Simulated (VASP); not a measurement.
# LuAgO2 (R-3m) in VASP: electric field gradients with r2SCAN

Aim: the electric field gradients of LuAgO2 with r2SCAN.

Program: VASP 6.6.1. These are calculated values, not measurements. Logs are shortened: lines on timing, memory, paths and dates and some standing lists are left out, and cuts for length are marked.

## (1) The cell of the first run

Symmetry: R-3m, No. 166, trigonal system. Conventional cell: a = 3.374 Å, b = 3.374 Å, c = 18.590 Å, α = 90.00°, β = 90.00°, γ = 120.00°. Within 2.9 Å of Lu (site symmetry -3m) lie 6 O at 2.20 Å. Within 2.7 Å of Ag (site symmetry -3m) lie 2 O at 2.07 Å. Within 2.7 Å of O (site symmetry 3m) lie 1 Ag at 2.07 Å and 3 Lu at 2.20 Å.

## (2) Electric field gradients, r2SCAN

POSCAR

```
LuAgO2
1.0
    1.6868021420      0.9738756708      6.1966309500
   -1.6868021420      0.9738756708      6.1966309500
    0.0000000000     -1.9477513415      6.1966309500
Lu Ag O
1 1 2
Direct
    0.5000000000      0.5000000000      0.5000000000
    0.0000000000      0.0000000000      0.0000000000
    0.8888997400      0.8888997400      0.8888997400
    0.1111002600      0.1111002600      0.1111002600
```

INCAR.step1

```
SYSTEM = LuAgO2
ALGO     = Normal         ! electronic algorithm
EDIFF    = 1E-4           ! SCF threshold, eV
ENCUT    = 520            ! plane-wave cutoff, eV
GGA      = PE             ! functional
ISMEAR   = -1             ! smearing method
LASPH    = .True.         ! aspherical terms in the spheres
LCHARG   = .False.        ! write CHGCAR
LREAL    = .False.        ! projectors in reciprocal space
LWAVE    = .True.         ! write WAVECAR
NBANDS   = 32             ! bands
NELM     = 100            ! most SCF steps
PREC     = Accurate       ! precision mode
SIGMA    = 0.02           ! smearing width, eV
```

INCAR.step2

```
SYSTEM = LuAgO2
ALGO     = Normal         ! electronic algorithm
EDIFF    = 1E-8           ! SCF threshold, eV
ENCUT    = 520            ! plane-wave cutoff, eV
ISIF     = 2              ! what is computed and relaxed
ISMEAR   = -1             ! smearing method
ISTART   = 1            
LASPH    = .True.         ! aspherical terms in the spheres
LCHARG   = .False.        ! write CHGCAR
LEFG     = .True.       
LMIXTAU  = .True.       
LREAL    = .False.        ! projectors in reciprocal space
LWAVE    = .False.        ! write WAVECAR
METAGGA  = R2SCAN         ! meta-GGA
NBANDS   = 32             ! bands
NELM     = 100            ! most SCF steps
PREC     = Accurate       ! precision mode
SIGMA    = 0.02           ! smearing width, eV
```

KPOINTS

```
k-points
0
Gamma
  9 9 9
  0 0 0
```

Potentials or basis: VASP PAW PBE potentials, release 64 (Lu, Ag, O).

On the command line:

```sh
cat potpaw_PBE.64/Lu/POTCAR potpaw_PBE.64/Ag/POTCAR potpaw_PBE.64/O/POTCAR > POTCAR
cp INCAR.step1 INCAR
mpirun -np 1 vasp_std > vasp.out
cp INCAR.step2 INCAR
mpirun -np 1 vasp_std > vasp.out
```

OUTCAR:

```text
SYSTEM = LuAgO2
   EDIFF = 1E-8
   ENCUT = 520
   ISIF = 2
   ISMEAR = -1
   ISTART = 1
   LASPH = .True.
   LREAL = .False.
   METAGGA = R2SCAN
   NELM = 100
   PREC = Accurate

 ion  position               nearest neighbor table
   1  0.500  0.500  0.500-   4 2.20   4 2.20   3 2.20   3 2.20   4 2.20   3 2.20   2 3.66   2 3.66
                             2 3.66   2 3.66   2 3.66   2 3.66
   2  0.000  0.000  0.000-   3 2.07   4 2.07   1 3.66   1 3.66   1 3.66   1 3.66   1 3.66   1 3.66

   3  0.889  0.889  0.889-   2 2.07   1 2.20   1 2.20   1 2.20
   4  0.111  0.111  0.111-   2 2.07   1 2.20   1 2.20   1 2.20

  LATTYP: Found a trigonal (rhomboedric) cell.
 ALAT       =     6.4955346523
 COS(alpha) =     0.8651259262

  Lattice vectors:

 A1 = (   1.6868021420,   0.9738756708,   6.1966309500)
 A2 = (  -1.6868021420,   0.9738756708,   6.1966309500)
 A3 = (   0.0000000000,  -1.9477513415,   6.1966309500)

Analysis of symmetry for initial positions (statically):
=====================================================================
 Subroutine PRICEL returns:
 Original cell was already a primitive cell.

 Routine SETGRP: Setting up the symmetry group for a
 trigonal (rhombohedral) supercell.

 Subroutine GETGRP returns: Found 12 space group operations
 (whereof 12 operations were pure point group operations)
 out of a pool of 12 trial point group operations.

The static configuration has the point symmetry D_3d.

Analysis of symmetry for dynamics (positions and initial velocities):
=====================================================================
 Subroutine PRICEL returns:
 Original cell was already a primitive cell.

 Routine SETGRP: Setting up the symmetry group for a
 trigonal (rhombohedral) supercell.

 Subroutine GETGRP returns: Found 12 space group operations
 (whereof 12 operations were pure point group operations)
 out of a pool of 12 trial point group operations.

The dynamic configuration has the point symmetry D_3d.

 Subroutine INISYM returns: Found 12 space group operations
 (whereof 12 operations are pure point group operations),
 and found     1 'primitive' translations

----------------------------------------------------------------------------------------

[... 136 lines left out ...]
  ---------------------------------------------------
  ext. energy  EPLUGINS =         0.00000000
  ---------------------------------------------------
  free energy    TOTEN  =       -81.26330916 eV

  energy without entropy =      -81.26330916  energy(sigma->0) =      -81.26330916

 E-fermi :   2.9109     XC(G=0): -11.6490

 val. band max:        2.3300234648   @ k =  -0.4444   0.1111   0.0000
 cond. band min:       4.8523037759   @ k =   0.0000   0.0000   0.0000
 fundamental gap:      2.5222803111
 Fermi energy:         2.9109218448

 k-point     1 :       0.0000    0.0000    0.0000
  band No.  band energies     occupation
      1     -52.7932      2.00000
      2     -23.2828      2.00000
      3     -22.6685      2.00000
      4     -22.6685      2.00000
      5     -16.3801      2.00000
      6     -14.9556      2.00000
[... 829 lines left out ...]
     31      13.5432      0.00000
     32      14.1509      0.00000

 [... further k-points ...]
[... 5 lines left out ...]
  --------------------------------------------------------------------------------------
  -------------------------------------------------------------------------------------
  Total        1.6909946      1.6909946      1.1428847      0.0000000      0.0000000      0.0000000
  in kB       44.3586447     44.3586447     29.9804727      0.0000000      0.0000000      0.0000000
  external PRESSURE =      39.5659207 kB  Pullay stress =       0.0000000 kB

 VOLUME and BASIS-vectors are now :
 -----------------------------------------------------------------------------
  energy-cutoff  :      520.00
  volume of cell :       61.08
      direct lattice vectors                 reciprocal lattice vectors
     1.686802142  0.973875671  6.196630950     0.296418879  0.171137520  0.053792672
    -1.686802142  0.973875671  6.196630950    -0.296418879  0.171137520  0.053792672
     0.000000000 -1.947751342  6.196630950     0.000000000 -0.342275039  0.053792672

 POSITION                                       TOTAL-FORCE (eV/Angst)
 -----------------------------------------------------------------------------------
      0.00000      0.00000      9.29495         0.000000     -0.000000      0.000000
      0.00000      0.00000      0.00000        -0.000000     -0.000000     -0.000000
      0.00000      0.00000     16.52455         0.000000      0.000000      0.448889
      0.00000      0.00000      2.06534         0.000000     -0.000000     -0.448889
 -----------------------------------------------------------------------------------
    total drift:                               -0.000000     -0.000000      0.000000

  FREE ENERGIE OF THE ION-ELECTRON SYSTEM (eV)
  ---------------------------------------------------
  free  energy   TOTEN  =       -81.2633091650 eV

  energy  without entropy=      -81.2633091650  energy(sigma->0) =      -81.26330916

 Electric field gradients (V/A^2)
---------------------------------------------------------------------
 ion       V_xx      V_yy      V_zz      V_xy      V_xz      V_yz
---------------------------------------------------------------------
   1    -127.346  -127.346   254.691    -0.000     0.000    -0.000
   2      89.029    89.029  -178.058    -0.000     0.000    -0.000
   3     -29.991   -29.991    59.982    -0.000     0.000    -0.000
   4     -29.991   -29.991    59.982    -0.000    -0.000    -0.000
---------------------------------------------------------------------

 Electric field gradients after diagonalization (V/A^2)
 (convention: |V_zz| > |V_xx| > |V_yy|)
----------------------------------------------------------------------
 ion       V_xx      V_yy      V_zz     asymmetry (V_yy - V_xx)/ V_zz
----------------------------------------------------------------------
   1    -127.346  -127.346   254.691       0.000
   2      89.029    89.029  -178.058       0.000
   3     -29.991   -29.991    59.982       0.000
   4     -29.991   -29.991    59.982       0.000
----------------------------------------------------------------------

           NMR quadrupolar parameters

 Cq : quadrupolar parameter    Cq=e*Q*V_zz/h
 eta: asymmetry parameters     (V_yy - V_xx)/ V_zz
 Q  : nuclear electric quadrupole moment in mb (millibarn)
----------------------------------------------------------------------
 ion       Cq(MHz)       eta       Q (mb)
----------------------------------------------------------------------
   1       0.616       0.000       1.000
   2      -0.431       0.000       1.000
   3       0.145       0.000       1.000
   4       0.145       0.000       1.000
----------------------------------------------------------------------
```

Run time: 16 min. Hardware: 1 thread of Intel Xeon 6975P-C (Granite Rapids), shared host; peak memory 0.51 GiB.

Results:

```yaml
Free_energy: -81.2633 eV
Pressure: 4.0 GPa
Largest_force: 0.449 eV/Å
Band_gap_on_the_k_mesh: 2.52 eV, indirect (least direct gap 3.24 eV)
```

Forces on the atoms (eV/Å):
```
Lu   0.000  0.000  0.000
Ag   0.000  0.000  0.000
O    0.000  0.000  0.449
O    0.000  0.000 -0.449
```

Stress tensor (GPa, compression positive):
```
4.44 0.00 0.00
0.00 4.44 0.00
0.00 0.00 3.00
```

Levels at points of the mesh, in eV from the valence-band top:
```csv
k point,band 20,band 21,band 22,band 23,band 24,band 25,band 26,band 27,band 28,band 29
"(0.00, 0.00, 0.00)",-1.85,-1.85,-1.22,-0.72,-0.72,2.52,6.78,6.78,7.01,7.03
```

Electric field gradients, principal values (V/Å²):
```tsv
atom	least	middle	greatest (by size)
1 Lu	-127.346	-127.346	254.691
2 Ag	89.029	89.029	-178.058
3 O	-29.991	-29.991	59.982
4 O	-29.991	-29.991	59.982
```

Caveat: without QUAD_EFG the Cq values of the log hold for a quadrupole moment of 1 mb, not for the nuclei; the PAW data sets were made with another functional, which shifts forces and pressure a little; spin-orbit coupling is left out, which moves the levels of the heavy elements.
